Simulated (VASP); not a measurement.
KTlO2, 4 atoms in the cell. Symmetry: R-3m, No. 166, trigonal system. Conventional cell: a = 3.454 Å, b = 3.454 Å, c = 18.307 Å, α = 90.00°, β = 90.00°, γ = 120.00°. K (site symmetry -3m) is surrounded by 6 O at 2.72 Å. Tl (site symmetry -3m) is surrounded by 6 O at 2.33 Å. O (site symmetry 3m) has 3 Tl at 2.33 Å as nearest neighbours. The cell comes from a database or a generator and needn't be the stable form of this composition.

- Program: VASP 6.6.1
- Task: single point
- Functional: PBEsol
- Potentials or basis: VASP PAW PBE potentials, release 64 (K_sv_GW, Tl_d_GW, O_GW)
- Cutoff: 550 eV
- k mesh: 9 × 9 × 9
- Occupations: gaussian, width 0.02 eV
- Spin: no spin polarisation
- Further INCAR settings: ALGO = Normal; EDIFF = 1.00e-06

Potentials or basis: VASP PAW PBE potentials, release 64 (K_sv_GW, Tl_d_GW, O_GW).

Launch:

```console
$ python run.py
```

Hardware: 1 thread of Intel(R) Xeon(R) 6975P-C (Granite Rapids), with other jobs on the host.

Problem. How long does it take, and how much memory?

Solution. Wall time 3.7 min on 1 thread of Intel(R) Xeon(R) 6975P-C (Granite Rapids), on a shared host, peak memory 0.48 GiB. Counts: scf iterations 13, k points 85.
